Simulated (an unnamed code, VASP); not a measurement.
# Cross-check of HfO2 between VASP and the unnamed code, part 2 of 3

One calculation is typed for both programs; each brings its own data sets. How far apart do they land? The cell is taken from a series of runs on this material, whose earlier steps may have relaxed, scaled, displaced or heated it; both programs get it as it stands.

VASP 6.6.1 and the unnamed code.

So far: Set-up; VASP: zone-centre phonons, PBE.

### 2. VASP: zone-centre phonons, PBE (continued)

Level of this step: PBE; plane waves and PAW (O, Hf_pv) (VASP).

OUTCAR, selected parts (step 2):

```text
ion  position               nearest neighbor table
   1  0.000  0.500  0.717-   5 2.06   5 2.06   6 2.26   6 2.26
   2  0.500  0.000  0.783-   6 2.06   6 2.06   5 2.26   5 2.26
   3  0.500  0.000  0.283-   5 2.06   5 2.06   6 2.26   6 2.26
   4  0.000  0.500  0.217-   6 2.06   6 2.06   5 2.26   5 2.26
   5  0.500  0.500  0.500-   1 2.06   3 2.06   3 2.06   1 2.06   2 2.26   2 2.26   4 2.26   4 2.26
                             6 3.52   6 3.52   6 3.52   6 3.52   6 3.52   6 3.52   6 3.52   6 3.52
   6  0.000  0.000  0.000-   2 2.06   4 2.06   4 2.06   2 2.06   1 2.26   3 2.26   1 2.26   3 2.26
                             5 3.52   5 3.52   5 3.52   5 3.52   5 3.52   5 3.52   5 3.52   5 3.52

  LATTYP: Found a simple tetragonal cell.
 ALAT       =     3.5065497360
 C/A-ratio  =     1.4281470568

 Subroutine GETGRP returns: Found 16 space group operations
 (whereof  8 operations were pure point group operations)

The static configuration has the point symmetry D_2d.
 The point group associated with its full space group is D_4h.

 Found     45 irreducible k-points:

   k-points           NKPTS =     45   k-points in BZ     NKDIM =     45   number of bands    NBANDS=     28

   dimension x,y,z NGX =    28 NGY =   28 NGZ =   40
   dimension x,y,z NGXF=    56 NGYF=   56 NGZF=   80

   ENCUT  =  600.0 eV  44.10 Ry    6.64 a.u.   7.00  7.00 10.00*2*pi/ulx,y,z

   NELECT =      44.0000    total number of electrons

 k-points in reciprocal lattice and weights: Automatic mesh
   0.00000000  0.00000000  0.00000000       0.004
   0.12500000  0.00000000  0.00000000       0.016
   0.25000000  0.00000000  0.00000000       0.016
   0.37500000  0.00000000  0.00000000       0.016
   0.50000000  0.00000000  0.00000000       0.008
   0.12500000  0.12500000  0.00000000       0.016
   0.25000000  0.12500000  0.00000000       0.031
   0.37500000  0.12500000  0.00000000       0.031
   0.50000000  0.12500000  0.00000000       0.016
[...]
0.50000000  0.37500000  0.50000000       0.016
   0.50000000  0.50000000  0.50000000       0.004

 average (electrostatic) potential at core
       1 -69.2110       2 -69.2110       3 -69.2110       4 -69.2110       5 -36.4485
       6 -36.4485

[...]
2     0.00000     5.51798     0.00000
    3     0.00000     0.00000     5.15702

 Eigenvectors and eigenvalues of the dynamical matrix
 ----------------------------------------------------

   1 f  =   21.717240 THz   136.453446 2PiTHz  724.409166 cm-1    89.815249 meV
             X         Y         Z           dx          dy          dz
      0.000000  1.753275  3.589120    -0.000000    0.000000   -0.500000
      1.753275  0.000000  3.922683     0.000000   -0.000000   -0.500000
      1.753275  0.000000  1.418749    -0.000000    0.000000    0.500000
      0.000000  1.753275  1.085186     0.000000   -0.000000    0.500000
      1.753275  1.753275  2.503934     0.000000   -0.000000    0.000000
      0.000000  0.000000  0.000000     0.000000    0.000000    0.000000

   2 f  =   21.027070 THz   132.116975 2PiTHz  701.387543 cm-1    86.960933 meV
             X         Y         Z           dx          dy          dz
      0.000000  1.753275  3.589120    -0.339789   -0.038258   -0.000000
      1.753275  0.000000  3.922683     0.339789    0.038258   -0.000000
      1.753275  0.000000  1.418749    -0.021137   -0.615022    0.000000
      0.000000  1.753275  1.085186     0.021137    0.615022    0.000000
      1.753275  1.753275  2.503934     0.032007    0.057932   -0.000000
      0.000000  0.000000  0.000000    -0.032007   -0.057932   -0.000000

   3 f  =   21.027070 THz   132.116975 2PiTHz  701.387543 cm-1    86.960933 meV
             X         Y         Z           dx          dy          dz
      0.000000  1.753275  3.589120    -0.615022    0.021137    0.000000
      1.753275  0.000000  3.922683     0.615022   -0.021137    0.000000
      1.753275  0.000000  1.418749    -0.038258    0.339789   -0.000000
      0.000000  1.753275  1.085186     0.038258   -0.339789   -0.000000
      1.753275  1.753275  2.503934     0.057932   -0.032007   -0.000000
      0.000000  0.000000  0.000000    -0.057932    0.032007   -0.000000

   4 f  =   19.232543 THz   120.841632 2PiTHz  641.528582 cm-1    79.539371 meV
             X         Y         Z           dx          dy          dz
      0.000000  1.753275  3.589120    -0.000000    0.000000   -0.496265
      1.753275  0.000000  3.922683     0.000000    0.000000    0.496265
      1.753275  0.000000  1.418749     0.000000   -0.000000   -0.496265
      0.000000  1.753275  1.085186     0.000000    0.000000    0.496265
      1.753275  1.753275  2.503934     0.000000    0.000000    0.086263
      0.000000  0.000000  0.000000     0.000000    0.000000   -0.086263

   5 f  =   15.824840 THz    99.430400 2PiTHz  527.859832 cm-1    65.446249 meV
             X         Y         Z           dx          dy          dz
      0.000000  1.753275  3.589120    -0.044754    0.053252    0.000000
      1.753275  0.000000  3.922683     0.044754   -0.053252   -0.000000
      1.753275  0.000000  1.418749     0.703590   -0.003387   -0.000000
      0.000000  1.753275  1.085186    -0.703590    0.003387    0.000000
      1.753275  1.753275  2.503934    -0.010470   -0.000792    0.000000
      0.000000  0.000000  0.000000     0.010470    0.000792    0.000000

   6 f  =   15.824840 THz    99.430400 2PiTHz  527.859832 cm-1    65.446249 meV
             X         Y         Z           dx          dy          dz
      0.000000  1.753275  3.589120    -0.003387   -0.703590    0.000000
      1.753275  0.000000  3.922683     0.003387    0.703590   -0.000000
      1.753275  0.000000  1.418749     0.053252    0.044754   -0.000000
      0.000000  1.753275  1.085186    -0.053252   -0.044754    0.000000
      1.753275  1.753275  2.503934    -0.000792    0.010470    0.000000
      0.000000  0.000000  0.000000     0.000792   -0.010470    0.000000

   7 f  =   13.935866 THz    87.561626 2PiTHz  464.850439 cm-1    57.634083 meV
             X         Y         Z           dx          dy          dz
      0.000000  1.753275  3.589120    -0.384731    0.072836    0.000000
      1.753275  0.000000  3.922683    -0.384731    0.072836   -0.000000
      1.753275  0.000000  1.418749     0.050095   -0.559375   -0.000000
      0.000000  1.753275  1.085186     0.050095   -0.559375    0.000000
      1.753275  1.753275  2.503934     0.100205    0.145692   -0.000000
      0.000000  0.000000  0.000000     0.100205    0.145692    0.000000

   8 f  =   13.935866 THz    87.561626 2PiTHz  464.850439 cm-1    57.634083 meV
             X         Y         Z           dx          dy          dz
      0.000000  1.753275  3.589120     0.559375    0.050095   -0.000000
      1.753275  0.000000  3.922683     0.559375    0.050095    0.000000
      1.753275  0.000000  1.418749    -0.072836   -0.384731    0.000000
      0.000000  1.753275  1.085186    -0.072836   -0.384731   -0.000000
      1.753275  1.753275  2.503934    -0.145692    0.100205   -0.000000
      0.000000  0.000000  0.000000    -0.145692    0.100205   -0.000000

   9 f  =   10.073564 THz    63.294069 2PiTHz  336.017925 cm-1    41.660894 meV
             X         Y         Z           dx          dy          dz
      0.000000  1.753275  3.589120     0.000000    0.000000   -0.460438
      1.753275  0.000000  3.922683     0.000000    0.000000   -0.460438
      1.753275  0.000000  1.418749    -0.000000   -0.000000   -0.460438
      0.000000  1.753275  1.085186    -0.000000   -0.000000   -0.460438
      1.753275  1.753275  2.503934    -0.000000    0.000000    0.275668
      0.000000  0.000000  0.000000     0.000000   -0.000000    0.275668

  10 f  =    7.730686 THz    48.573334 2PiTHz  257.867937 cm-1    31.971535 meV
             X         Y         Z           dx          dy          dz
      0.000000  1.753275  3.589120     0.000000    0.000000    0.060997
      1.753275  0.000000  3.922683     0.000000    0.000000   -0.060997
      1.753275  0.000000  1.418749    -0.000000   -0.000000    0.060997
      0.000000  1.753275  1.085186    -0.000000   -0.000000   -0.060997
      1.753275  1.753275  2.503934    -0.000000    0.000000    0.701825
      0.000000  0.000000  0.000000     0.000000   -0.000000   -0.701825

  11 f  =    7.184432 THz    45.141116 2PiTHz  239.646850 cm-1    29.712409 meV
             X         Y         Z           dx          dy          dz
      0.000000  1.753275  3.589120     0.000000   -0.000000    0.500000
      1.753275  0.000000  3.922683     0.000000   -0.000000   -0.500000
      1.753275  0.000000  1.418749     0.000000   -0.000000   -0.500000
      0.000000  1.753275  1.085186     0.000000   -0.000000    0.500000
      1.753275  1.753275  2.503934     0.000000    0.000000   -0.000000
      0.000000  0.000000  0.000000    -0.000000   -0.000000    0.000000

  12 f  =    5.554630 THz    34.900771 2PiTHz  185.282523 cm-1    22.972095 meV
             X         Y         Z           dx          dy          dz
      0.000000  1.753275  3.589120     0.028665   -0.327360   -0.000000
      1.753275  0.000000  3.922683     0.028665   -0.327360    0.000000
      1.753275  0.000000  1.418749     0.589240   -0.015925    0.000000
      0.000000  1.753275  1.085186     0.589240   -0.015925   -0.000000
      1.753275  1.753275  2.503934    -0.184520    0.102512    0.000000
      0.000000  0.000000  0.000000    -0.184520    0.102512   -0.000000

  13 f  =    5.554630 THz    34.900771 2PiTHz  185.282523 cm-1    22.972095 meV
             X         Y         Z           dx          dy          dz
      0.000000  1.753275  3.589120    -0.015925   -0.589240    0.000000
      1.753275  0.000000  3.922683    -0.015925   -0.589240   -0.000000
      1.753275  0.000000  1.418749    -0.327360   -0.028665   -0.000000
      0.000000  1.753275  1.085186    -0.327360   -0.028665   -0.000000
      1.753275  1.753275  2.503934     0.102512    0.184520    0.000000
      0.000000  0.000000  0.000000     0.102512    0.184520    0.000000
    [... 43 further lines ...]
      1.753275  1.753275  2.503934     0.500880    0.416287   -0.000000
      0.000000  0.000000  0.000000     0.500880    0.416287   -0.000000

 MACROSCOPIC STATIC DIELECTRIC TENSOR IONIC CONTRIBUTION
 ------------------------------------------------------
          28.338076    -0.000000    -0.000000
          -0.000000    28.338076     0.000000
          -0.000000     0.000000    13.875672
 ------------------------------------------------------

 ELASTIC MODULI CONTR FROM IONIC RELAXATION (kBar)
 Direction    XX          YY          ZZ          XY          YZ          ZX
 --------------------------------------------------------------------------------
 XX        -798.6681    447.9446   -492.2962      0.0000     -0.0000      0.0000
 YY         447.9446   -798.6681   -492.2962      0.0000      0.0000      0.0000
 ZZ        -492.2962   -492.2962  -1382.0318      0.0000      0.0000      0.0000
 XY           0.0000      0.0000      0.0000      0.0000      0.0000      0.0000
 YZ          -0.0000      0.0000      0.0000      0.0000   -661.0593      0.0000
 ZX           0.0000      0.0000      0.0000      0.0000      0.0000   -680.9530
 --------------------------------------------------------------------------------

 PIEZOELECTRIC TENSOR IONIC CONTR  for field in x, y, z        (C/m^2)
          XX          YY          ZZ          XY          YZ          ZX
  --------------------------------------------------------------------------------
  x    -0.00000    -0.00000    -0.00000     0.00000    -0.00000     0.00000
  y     0.00000     0.00000     0.00000     0.00000     0.00000    -0.00000
  z    -0.00000     0.00000     0.00000     0.00000     0.00000     0.00000
```

Energies printed during the response cycles are not total energies of the cell. Harder data sets than Hf_pv exist (the GW ones), and pressures, volumes and forces can shift noticeably with them.

(Part 2 of 3 ends here.)

[Lines on the potential files, build, host, timing and source positions are cut from VASP's logs without a mark.]

[Logs are printed without paths, hosts, clocks, repeated set-up lines and the standing remarks that a program may print on its own settings, such as how far it seeks lower states.]

[Hosts, paths, dates, database ids (printed as entryN), source tags and the programs' standing remarks are cut or masked in the printed files.]

[VASP runs that did not converge can be left out without a line of their own.]
